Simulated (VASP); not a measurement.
# LaMnIn (P-6m2) in VASP: a series of runs

One crystal, LaMnIn, is run at these levels: RPBE+D3+U, RPBE, LDA+U; tasks: single point, band structure, optical spectrum.

Program: VASP 6.6.1. These are calculated values, not measurements. Logs are shortened: lines on timing, memory, paths and dates and some standing lists are left out, and cuts for length are marked.

## 1. The structure

The structure is hexagonal, space group P-6m2 (No. 187). Conventional cell: a = 4.593 Å, b = 4.593 Å, c = 4.097 Å, α = 90.00°, β = 90.00°, γ = 120.00°. La (site symmetry -6m2) is surrounded by 6 Mn at 3.35 Å and 6 In at 3.35 Å. Around In (site symmetry -6m2) lie 3 Mn at 2.65 Å. Mn (site symmetry -6m2) is surrounded by 3 In at 2.65 Å.

The cell comes from a database or a generator and needn't be the stable form of this composition.

## 2. Single point, RPBE+D3+U, collinear spin, ferrimagnetic start (volume scaled by 0.88)

File INCAR:

```
ALGO = Normal
EDIFF = 1E-7
ENCUT = 520
GGA = RP
ISIF = 2
ISMEAR = -5
ISPIN = 2
IVDW = 11
LASPH = T
LCHARG = F
LDAU = T
LDAUJ = 0 0 0
LDAUL = 3 -1 2
LDAUPRINT = 1
LDAUTYPE = 2
LDAUU = 8 0 8
LMAXMIX = 6
LORBIT = 11
LREAL = F
LWAVE = F
MAGMOM = 0 0 0 0 4 -2
NBANDS = 50
NELM = 100
PREC = Accurate
SIGMA = 0.05
```

File KPOINTS:

```
k-points
0
Gamma
  7 7 4
```

File POSCAR:

```
LaMnIn
1.0
    4.4017248208      0.0000000000      0.0000000000
   -2.2008624104      3.8120055153      0.0000000000
    0.0000000000      0.0000000000      7.8513336552
La In Mn
2 2 2
Direct
    0.0000000000      0.0000000000      0.0000000000
    0.0000000000      0.0000000000      0.5000000000
    0.3333333333      0.6666666667      0.2500000000
    0.3333333333      0.6666666667      0.7500000000
    0.6666666667      0.3333333333      0.2500000000
    0.6666666667      0.3333333333      0.7500000000
```

Potentials or basis: VASP PAW PBE potentials, release 64 (La, In_d, Mn_pv).

Launch:

```bash
> cat potpaw_PBE.64/La/POTCAR potpaw_PBE.64/In_d/POTCAR potpaw_PBE.64/Mn_pv/POTCAR > POTCAR
> mpirun -np 1 vasp_std > vasp.out
```

OUTCAR:

```text
EDIFF = 1E-7
   ENCUT = 520
   GGA = RP
   ISIF = 2
   ISMEAR = -5
   ISPIN = 2
   IVDW = 11
   LASPH = T
   LORBIT = 11
   LREAL = F
   NELM = 100
   PREC = Accurate
 IVDW          = 11

 ion  position               nearest neighbor table
   1  0.000  0.000  0.000-   3 3.21   4 3.21   5 3.21   6 3.21   5 3.21   6 3.21   3 3.21   4 3.21
                             5 3.21   6 3.21   3 3.21   4 3.21
   2  0.000  0.000  0.500-   3 3.21   4 3.21   5 3.21   6 3.21   5 3.21   6 3.21   3 3.21   4 3.21
                             5 3.21   6 3.21   3 3.21   4 3.21
   3  0.333  0.667  0.250-   5 2.54   5 2.54   5 2.54   1 3.21   2 3.21   2 3.21   1 3.21   2 3.21
                             1 3.21   4 3.93   4 3.93
   4  0.333  0.667  0.750-   6 2.54   6 2.54   6 2.54   1 3.21   2 3.21   2 3.21   1 3.21   2 3.21
                             1 3.21   3 3.93   3 3.93
   5  0.667  0.333  0.250-   3 2.54   3 2.54   3 2.54   1 3.21   2 3.21   1 3.21   2 3.21   1 3.21
                             2 3.21
   6  0.667  0.333  0.750-   4 2.54   4 2.54   4 2.54   1 3.21   2 3.21   1 3.21   2 3.21   1 3.21
                             2 3.21
[... 7 lines left out ...]
 A1 = (   4.4017248208,   0.0000000000,   0.0000000000)
 A2 = (  -2.2008624104,   3.8120055153,   0.0000000000)
 A3 = (   0.0000000000,   0.0000000000,   7.8513336552)

Analysis of symmetry for initial positions (statically):
=====================================================================
 Subroutine PRICEL returns following result:

  LATTYP: Found a hexagonal cell.
 ALAT       =     4.4017248208
 C/A-ratio  =     0.8918473979

  Lattice vectors:

 A1 = (   4.4017248208,   0.0000000000,   0.0000000000)
 A2 = (  -2.2008624104,   3.8120055153,   0.0000000000)
 A3 = (   0.0000000000,   0.0000000000,   3.9256668276)

   2 primitive cells build up your supercell.

 Routine SETGRP: Setting up the symmetry group for a
 hexagonal supercell.

 Subroutine GETGRP returns: Found 12 space group operations
 (whereof 12 operations were pure point group operations)
 out of a pool of 24 trial point group operations.

The static configuration has the point symmetry D_3h.

Analysis of symmetry for dynamics (positions and initial velocities):
=====================================================================
 Subroutine PRICEL returns following result:

  LATTYP: Found a hexagonal cell.
 ALAT       =     4.4017248208
 C/A-ratio  =     0.8918473979

  Lattice vectors:

 A1 = (   4.4017248208,   0.0000000000,   0.0000000000)
 A2 = (  -2.2008624104,   3.8120055153,   0.0000000000)
 A3 = (   0.0000000000,   0.0000000000,   3.9256668276)

   2 primitive cells build up your supercell.

 Routine SETGRP: Setting up the symmetry group for a
 hexagonal supercell.

 Subroutine GETGRP returns: Found 12 space group operations
 (whereof 12 operations were pure point group operations)
 out of a pool of 24 trial point group operations.

The dynamic configuration has the point symmetry D_3h.

Analysis of structural, dynamic, and magnetic symmetry:
=====================================================================
 Subroutine PRICEL returns:
 Original cell was already a primitive cell.

 Routine SETGRP: Setting up the symmetry group for a
 hexagonal supercell.

 Subroutine GETGRP returns: Found 12 space group operations
 (whereof  6 operations were pure point group operations)
 out of a pool of 24 trial point group operations.

The overall configuration has the point symmetry C_3v.
[... 122 lines left out ...]
   EMIN   =  10.00;   EMAX   =-10.00  energy-range for DOS
   EFERMI =   0.00;   METHOD = LEGACY
   ISMEAR =    -5;   SIGMA  =   0.05  broadening in eV -4-tet -1-fermi 0-gaus
   EFERMI_NEDOS =   21; number of points for ismear=-14 and -15
   IALGO  =     38    algorithm
   IMIX   =      4    mixing-type and parameters
     AMIX     =   0.40;   BMIX     =  1.00
     AMIX_MAG =   1.60;   BMIX_MAG =  1.00
  volume/ion in A,a.u.               =      21.96       148.17
  Fermi-wavevector in a.u.,A,eV,Ry     =   1.350762  2.552570 24.824613  1.824558
  Thomas-Fermi vector in A             =   2.478240
   LORBIT       =     11    0 simple, 1 ext, 2 COOP (PROOUT), +10 PAW based schemes
 LDA+U is selected, type is set to LDAUTYPE =  2
   angular momentum for each species LDAUL =     3   -1    2
   U (eV)           for each species LDAUU =   8.0  0.0  8.0
   J (eV)           for each species LDAUJ =   0.0  0.0  0.0
   GGA     = RP    functional components
   LHFCALC =     F    Hartree Fock is set to
   AEXX    =    0.0000 exact exchange contribution
   IVDW    =    11    specifies the selected vdW correction
   LEPSILON=     F    determine dielectric tensor
   LRPA    =     F    only Hartree local field effects (RPA)
 spin polarized calculation
 Fermi weights with tetrahedron method with Bloechl corrections
  energy-cutoff  :      520.00
  volume of cell :      131.74
 maximum number of plane-waves:      3575
 NGX is ok and might be reduce to    36
   NGX = 17   NGY = 17   NGZ = 29

 number of electron      74.0000026 magnetization      -0.0000344

atom =   1  type =  1  l = 3

 onsite density matrix

spin component  1
[... 132 lines left out ...]
  o =  0.0183  v =  0.0000 -0.0000  0.0000 -1.0000  0.0000  0.0000  0.0000  0.0000  0.0000  0.0000      0.0000  0.0000  0.0000  0.0000  0.0000  0.0000  0.0000  0.0000  0.0000  0.0000
  o =  0.0183  v =  0.0000  1.0000  0.0000 -0.0000  0.0000  0.0000  0.0000  0.0000  0.0000  0.0000      0.0000  0.0000  0.0000  0.0000  0.0000  0.0000  0.0000  0.0000  0.0000  0.0000
  o =  0.0396  v =  0.0000  0.0000 -1.0000 -0.0000  0.0000  0.0000  0.0000  0.0000  0.0000  0.0000      0.0000  0.0000  0.0000  0.0000  0.0000  0.0000  0.0000  0.0000  0.0000  0.0000
  o =  0.0470  v =  0.0000  0.0000 -0.0000 -0.0000 -1.0000  0.0000  0.0000  0.0000  0.0000  0.0000      0.0000  0.0000  0.0000  0.0000  0.0000  0.0000  0.0000  0.0000  0.0000  0.0000
  o =  0.0470  v =  1.0000  0.0000  0.0000  0.0000  0.0000  0.0000  0.0000  0.0000  0.0000  0.0000      0.0000  0.0000  0.0000  0.0000  0.0000  0.0000  0.0000  0.0000  0.0000  0.0000
  o =  0.9291  v =  0.0000  0.0000  0.0000  0.0000  0.0000  0.0000 -0.0000 -0.0000  1.0000  0.0000      0.0000  0.0000  0.0000  0.0000  0.0000  0.0000  0.0000  0.0000  0.0000  0.0000
  o =  0.9291  v =  0.0000  0.0000  0.0000  0.0000  0.0000  0.0000 -1.0000 -0.0000 -0.0000  0.0000      0.0000  0.0000  0.0000  0.0000  0.0000  0.0000  0.0000  0.0000  0.0000  0.0000
  o =  0.9336  v =  0.0000  0.0000  0.0000  0.0000  0.0000  1.0000  0.0000  0.0000  0.0000  0.0000      0.0000  0.0000  0.0000  0.0000  0.0000  0.0000  0.0000  0.0000  0.0000  0.0000
  o =  0.9336  v =  0.0000  0.0000  0.0000  0.0000  0.0000  0.0000  0.0000 -0.0000 -0.0000  1.0000      0.0000  0.0000  0.0000  0.0000  0.0000  0.0000  0.0000  0.0000  0.0000  0.0000
  o =  0.9337  v =  0.0000  0.0000  0.0000  0.0000  0.0000  0.0000  0.0000 -1.0000 -0.0000 -0.0000      0.0000  0.0000  0.0000  0.0000  0.0000  0.0000  0.0000  0.0000  0.0000  0.0000

 number of electron      74.0000026 magnetization       0.0000070

 Free energy of the ion-electron system (eV)
  ---------------------------------------------------
  ext. energy  EPLUGINS =         0.00000000
  ---------------------------------------------------
  free energy    TOTEN  =       -22.15498120 eV

  energy without entropy =      -22.15498120  energy(sigma->0) =      -22.15498120

 E-fermi :   9.6460     XC(G=0): -10.9581

 val. band max:        9.7419879718   @ k =   0.0000   0.0000   0.2500
 cond. band min:       9.5644696509   @ k =   0.2857   0.0000   0.0000
 fundamental gap:     -0.1775183208
 Fermi energy:         9.6459648310

 spin component 1

 k-point     1 :       0.0000    0.0000    0.0000
  band No.  band energies     occupation
      1     -41.8316      1.00000
      2     -41.8018      1.00000
      3     -41.8018      1.00000
      4     -36.9631      1.00000
      5     -36.9631      1.00000
      6     -36.9542      1.00000
[... 1237 lines left out ...]
     48      14.2701      0.00000
     49      14.8732      0.00000
 Fermi energy:         9.6459648310

 spin component 2

 k-point     1 :       0.0000    0.0000    0.0000
  band No.  band energies     occupation
      1     -41.8315      1.00000
      2     -41.8018      1.00000
      3     -41.8018      1.00000
      4     -36.9631      1.00000
      5     -36.9631      1.00000
      6     -36.9542      1.00000
[... 1237 lines left out ...]
     48      14.2701      0.00000
     49      14.8732      0.00000
 [bands above 49 left out]

------------------------ aborting loop because EDIFF is reached ----------------------------------------

 Edisp (eV)   -2.45271

 E8    (eV) :    -0.8494

  FORCE on cell =-STRESS in cart. coord.  units (eV):
  Direction    XX          YY          ZZ          XY          YZ          ZX
  --------------------------------------------------------------------------------------
  -------------------------------------------------------------------------------------
  Total      28.03495    28.03495    11.76831     0.00000     0.00000    -0.00000
  in kB     340.94992   340.94992   143.12147     0.00000     0.00000    -0.00000
  external pressure =      275.01 kB  Pullay stress =        0.00 kB

 VOLUME and BASIS-vectors are now :
 -----------------------------------------------------------------------------
  energy-cutoff  :      520.00
  volume of cell :      131.74
      direct lattice vectors                 reciprocal lattice vectors
     4.401724821  0.000000000  0.000000000     0.227183670  0.131164553  0.000000000
    -2.200862410  3.812005515  0.000000000     0.000000000  0.262329106  0.000000000
     0.000000000  0.000000000  7.851333655     0.000000000  0.000000000  0.127366896

 POSITION                                       TOTAL-FORCE (eV/Angst)
 -----------------------------------------------------------------------------------
      0.00000      0.00000      0.00000        -0.000000      0.000000      0.000285
      0.00000      0.00000      3.92567        -0.000000      0.000000     -0.000285
     -0.00000      2.54134      1.96283         0.000000     -0.000000     -0.000000
     -0.00000      2.54134      5.88850        -0.000000      0.000000      0.000000
      2.20086      1.27067      1.96283        -0.000000     -0.000000     -0.000000
      2.20086      1.27067      5.88850        -0.000000     -0.000000      0.000000
 -----------------------------------------------------------------------------------
    total drift:                               -0.000002      0.000001      0.000000

  FREE ENERGIE OF THE ION-ELECTRON SYSTEM (eV)
  ---------------------------------------------------
  free  energy   TOTEN  =       -24.6076888773 eV

  energy  without entropy=      -24.6076888773  energy(sigma->0) =      -24.60768888

 total charge

# of ion       s       p       d       f       tot
--------------------------------------------------
    1        2.033   5.652   0.961   0.034   8.680
    2        2.033   5.652   0.961   0.034   8.680
    3        0.973   1.043   9.829   0.000  11.845
    4        0.973   1.043   9.829   0.000  11.845
    5        0.402   6.319   4.812   0.000  11.533
    6        0.402   6.319   4.812   0.000  11.533
--------------------------------------------------
tot          6.818  26.027  31.203   0.068  64.116

 magnetization (x)

# of ion       s       p       d       f       tot
--------------------------------------------------
    1       -0.000   0.000   0.000  -0.000  -0.000
    2       -0.000   0.000   0.000  -0.000  -0.000
    3       -0.026  -0.113   0.023   0.000  -0.116
    4        0.026   0.113  -0.023   0.000   0.116
    5        0.053   0.103   4.478   0.000   4.634
    6       -0.053  -0.103  -4.478   0.000  -4.634
--------------------------------------------------
tot         -0.000   0.000   0.000  -0.000   0.000
```

Run time: 18 min. Hardware: 1 thread of Intel Xeon Platinum 8175M at 2.50GHz (Skylake/Cascade Lake), shared host; peak memory 0.5 GiB.

Results:

* Free energy: -24.6077 eV
* Pressure: 27.5 GPa
* Band gap on the k mesh: none (metal or under the smearing width)
* Net moment: 0.00 μB per cell
* Site moments: La -0.00; In -0.12, +0.12; Mn +4.63, -4.63 μB
* Valence electrons inside the program's atomic spheres: La 8.68; In 11.85; Mn 11.53
* Dispersion energy per atom: -0.409 eV

Eigenvalues of the final occupation matrices:
```tsv
site	spin	trace	eigenvalues
site 1 f	1	0.02	0.00 0.00 0.00 0.00 0.00 0.00 0.00
site 1 f	2	0.02	0.00 0.00 0.00 0.00 0.00 0.00 0.00
site 2 f	1	0.02	0.00 0.00 0.00 0.00 0.00 0.00 0.00
site 2 f	2	0.02	0.00 0.00 0.00 0.00 0.00 0.00 0.00
site 5 d	1	4.66	0.93 0.93 0.93 0.93 0.93
site 5 d	2	0.17	0.02 0.02 0.04 0.05 0.05
site 6 d	1	0.17	0.02 0.02 0.04 0.05 0.05
site 6 d	2	4.66	0.93 0.93 0.93 0.93 0.93
```

Caveat: the PAW data sets were made with another functional, which shifts forces and pressure a little; pairwise dispersion overbinds metals, which lowers pressure and volume; the U is typed as a test and isn't derived for this compound; tetrahedron occupations give inexact forces and stress in metals.

## 3. Band structure, RPBE, collinear spin, ferromagnetic start (atoms moved at random, drawn with an rms of 0.05 Å)

File run.py:

```python
from ase import Atoms
from ase.calculators.vasp import Vasp
from ase.dft.bandgap import bandgap

atoms = Atoms(
    ['La', 'In', 'Mn'],
    cell=[[4.593340755, 0.0, 0.0], [-2.2966703775, 3.9779497821, 0.0], [0.0, 0.0, 4.096559]],
    scaled_positions=[[-0.009229, -0.010484, 0.005192], [0.338345, 0.672571, 0.503444], [0.666577, 0.33623, 0.502232]],
    pbc=True,
)
atoms.set_initial_magnetic_moments([0.0, 0.0, 4.0])
calc = Vasp(
    directory='calc',
    xc='rpbe',
    pp='PBE',
    setups='minimal',
    pp_version='54',
    prec='Accurate',
    encut=500,
    ediff=1e-07,
    ismear=0,
    sigma=0.1,
    lreal=False,
    lasph=True,
    nelm=100,
    algo='Normal',
    isif=2,
    lwave=False,
    lcharg=True,
    ispin=2,
    lorbit=11,
    lmaxmix=6,
    kpts=[7, 7, 7],
    gamma=True,
    nbands=22,
)
atoms.calc = calc

print('energy (eV):', atoms.get_potential_energy())
print('free energy (eV):', atoms.get_potential_energy(force_consistent=True))
efermi = calc.get_fermi_level()
print('Fermi level (eV):', efermi)
path = atoms.cell.bandpath(npoints=40, eps=1e-4)
print('path:', path.path)
calc.set(kpts=path.kpts, reciprocal=True, icharg=11, isym=0, lcharg=False)
calc.calculate(atoms)
print('gap on the path (eV):', bandgap(calc, efermi=efermi)[0])
print('direct gap on the path (eV):', bandgap(calc, efermi=efermi, direct=True)[0])
```

Potentials or basis: VASP PAW PBE potentials, release 54 (La, In, Mn).

Launch:

```bash
> python run.py
```

What it wrote:

```text
energy (eV): -15.39752922
free energy (eV): -15.4011043
Fermi level (eV): 6.65965421
path: GMKGALHA,LM,KH
gap on the path (eV): 0.0
direct gap on the path (eV): 0.0
```

OUTCAR:

```text
ENCUT = 500.000000
   EDIFF = 1.00e-07
   GGA = RP
   PREC = Accurate
[... 1399 lines left out ...]
--------------------------------------------------
    1        2.023   5.646   0.773   0.089   8.530
    2        1.332   1.657   0.104   0.000   3.093
    3        0.339   0.233   5.017   0.000   5.588
--------------------------------------------------
tot          3.693   7.535   5.894   0.089  17.212

 magnetization (x)

# of ion       s       p       d       f       tot
--------------------------------------------------
    1       -0.003  -0.006  -0.173  -0.010  -0.192
    2       -0.016  -0.168   0.012   0.000  -0.172
    3        0.051   0.018   3.454   0.000   3.523
--------------------------------------------------
tot          0.032  -0.156   3.293  -0.010   3.159
```

INCAR:

```text
ENCUT = 500.000000
SIGMA = 0.100000
EDIFF = 1.00e-07
ALGO = Normal
GGA = RP
PREC = Accurate
ICHARG = 11
ISIF = 2
ISMEAR = 0
ISPIN = 2
ISYM = 0
LMAXMIX = 6
LORBIT = 11
NBANDS = 22
NELM = 100
LASPH = .TRUE.
LCHARG = .FALSE.
LWAVE = .FALSE.
LREAL = .FALSE.
MAGMOM = 2*0.0000 1*4.0000
```

Run time: 26 min. Hardware: 1 thread of Intel Xeon Platinum 8175M at 2.50GHz (Skylake/Cascade Lake), shared host; peak memory 0.3 GiB.

Results:

| Item | Value |
| --- | --- |
| Band gap along the path | none (metal or under the smearing width) |
| Net moment | 3.13 μB per cell |

Levels at the corners of the path, in eV from the Fermi level:
Spin up:
```csv
point,band 10,band 11,band 12,band 13,band 14,band 15
Γ,-2.57,-0.03,0.00,0.57,1.47,1.70
M,-2.64,-2.41,0.27,0.60,0.89,1.98
K,-2.47,-2.11,-2.06,1.51,1.64,1.83
Γ,-2.57,-0.03,0.00,0.57,1.47,1.70
A,-2.74,-2.00,1.30,1.40,1.64,1.73
L,-2.25,-1.74,-1.18,-0.60,0.40,2.06
H,-2.40,-2.02,-0.50,-0.12,0.28,2.06
A,-2.74,-2.00,1.30,1.40,1.64,1.73
L,-2.25,-1.74,-1.18,-0.60,0.40,2.06
M,-2.64,-2.41,0.27,0.60,0.89,1.98
K,-2.47,-2.11,-2.06,1.51,1.64,1.83
H,-2.40,-2.02,-0.50,-0.12,0.28,2.06
```
Spin down:
```tsv
point	band 5	band 6	band 7	band 8	band 9	band 10	band 11	band 12	band 13	band 14
Γ	-7.22	-1.42	-1.29	-1.24	0.49	0.57	0.76	0.79	0.93	1.44
M	-5.50	-3.49	-1.34	-0.32	-0.18	0.37	0.44	0.94	1.70	1.73
K	-5.31	-2.53	-2.52	-0.63	-0.28	0.30	0.84	0.89	1.74	1.92
Γ	-7.22	-1.42	-1.29	-1.24	0.49	0.57	0.76	0.79	0.93	1.44
A	-5.39	-3.21	-1.41	-1.28	-0.26	-0.22	1.05	1.48	1.58	1.63
L	-5.50	-1.92	-1.81	-1.15	0.00	0.45	0.49	0.52	1.13	1.24
H	-5.26	-3.08	-1.42	-0.04	-0.03	0.14	0.40	0.71	1.05	1.09
A	-5.39	-3.21	-1.41	-1.28	-0.26	-0.22	1.05	1.48	1.58	1.63
L	-5.50	-1.92	-1.81	-1.15	0.00	0.45	0.49	0.52	1.13	1.24
M	-5.50	-3.49	-1.34	-0.32	-0.18	0.37	0.44	0.94	1.70	1.73
K	-5.31	-2.53	-2.52	-0.63	-0.28	0.30	0.84	0.89	1.74	1.92
H	-5.26	-3.08	-1.42	-0.04	-0.03	0.14	0.40	0.71	1.05	1.09
```

Caveat: the log is that of the step along the path at fixed density, whose energy, stress, charges and moments have no meaning; the PAW data sets were made with another functional, which shifts forces and pressure a little; spin-orbit coupling is left out, which moves the levels of the heavy elements.

(Part 1 of 2 ends here.)
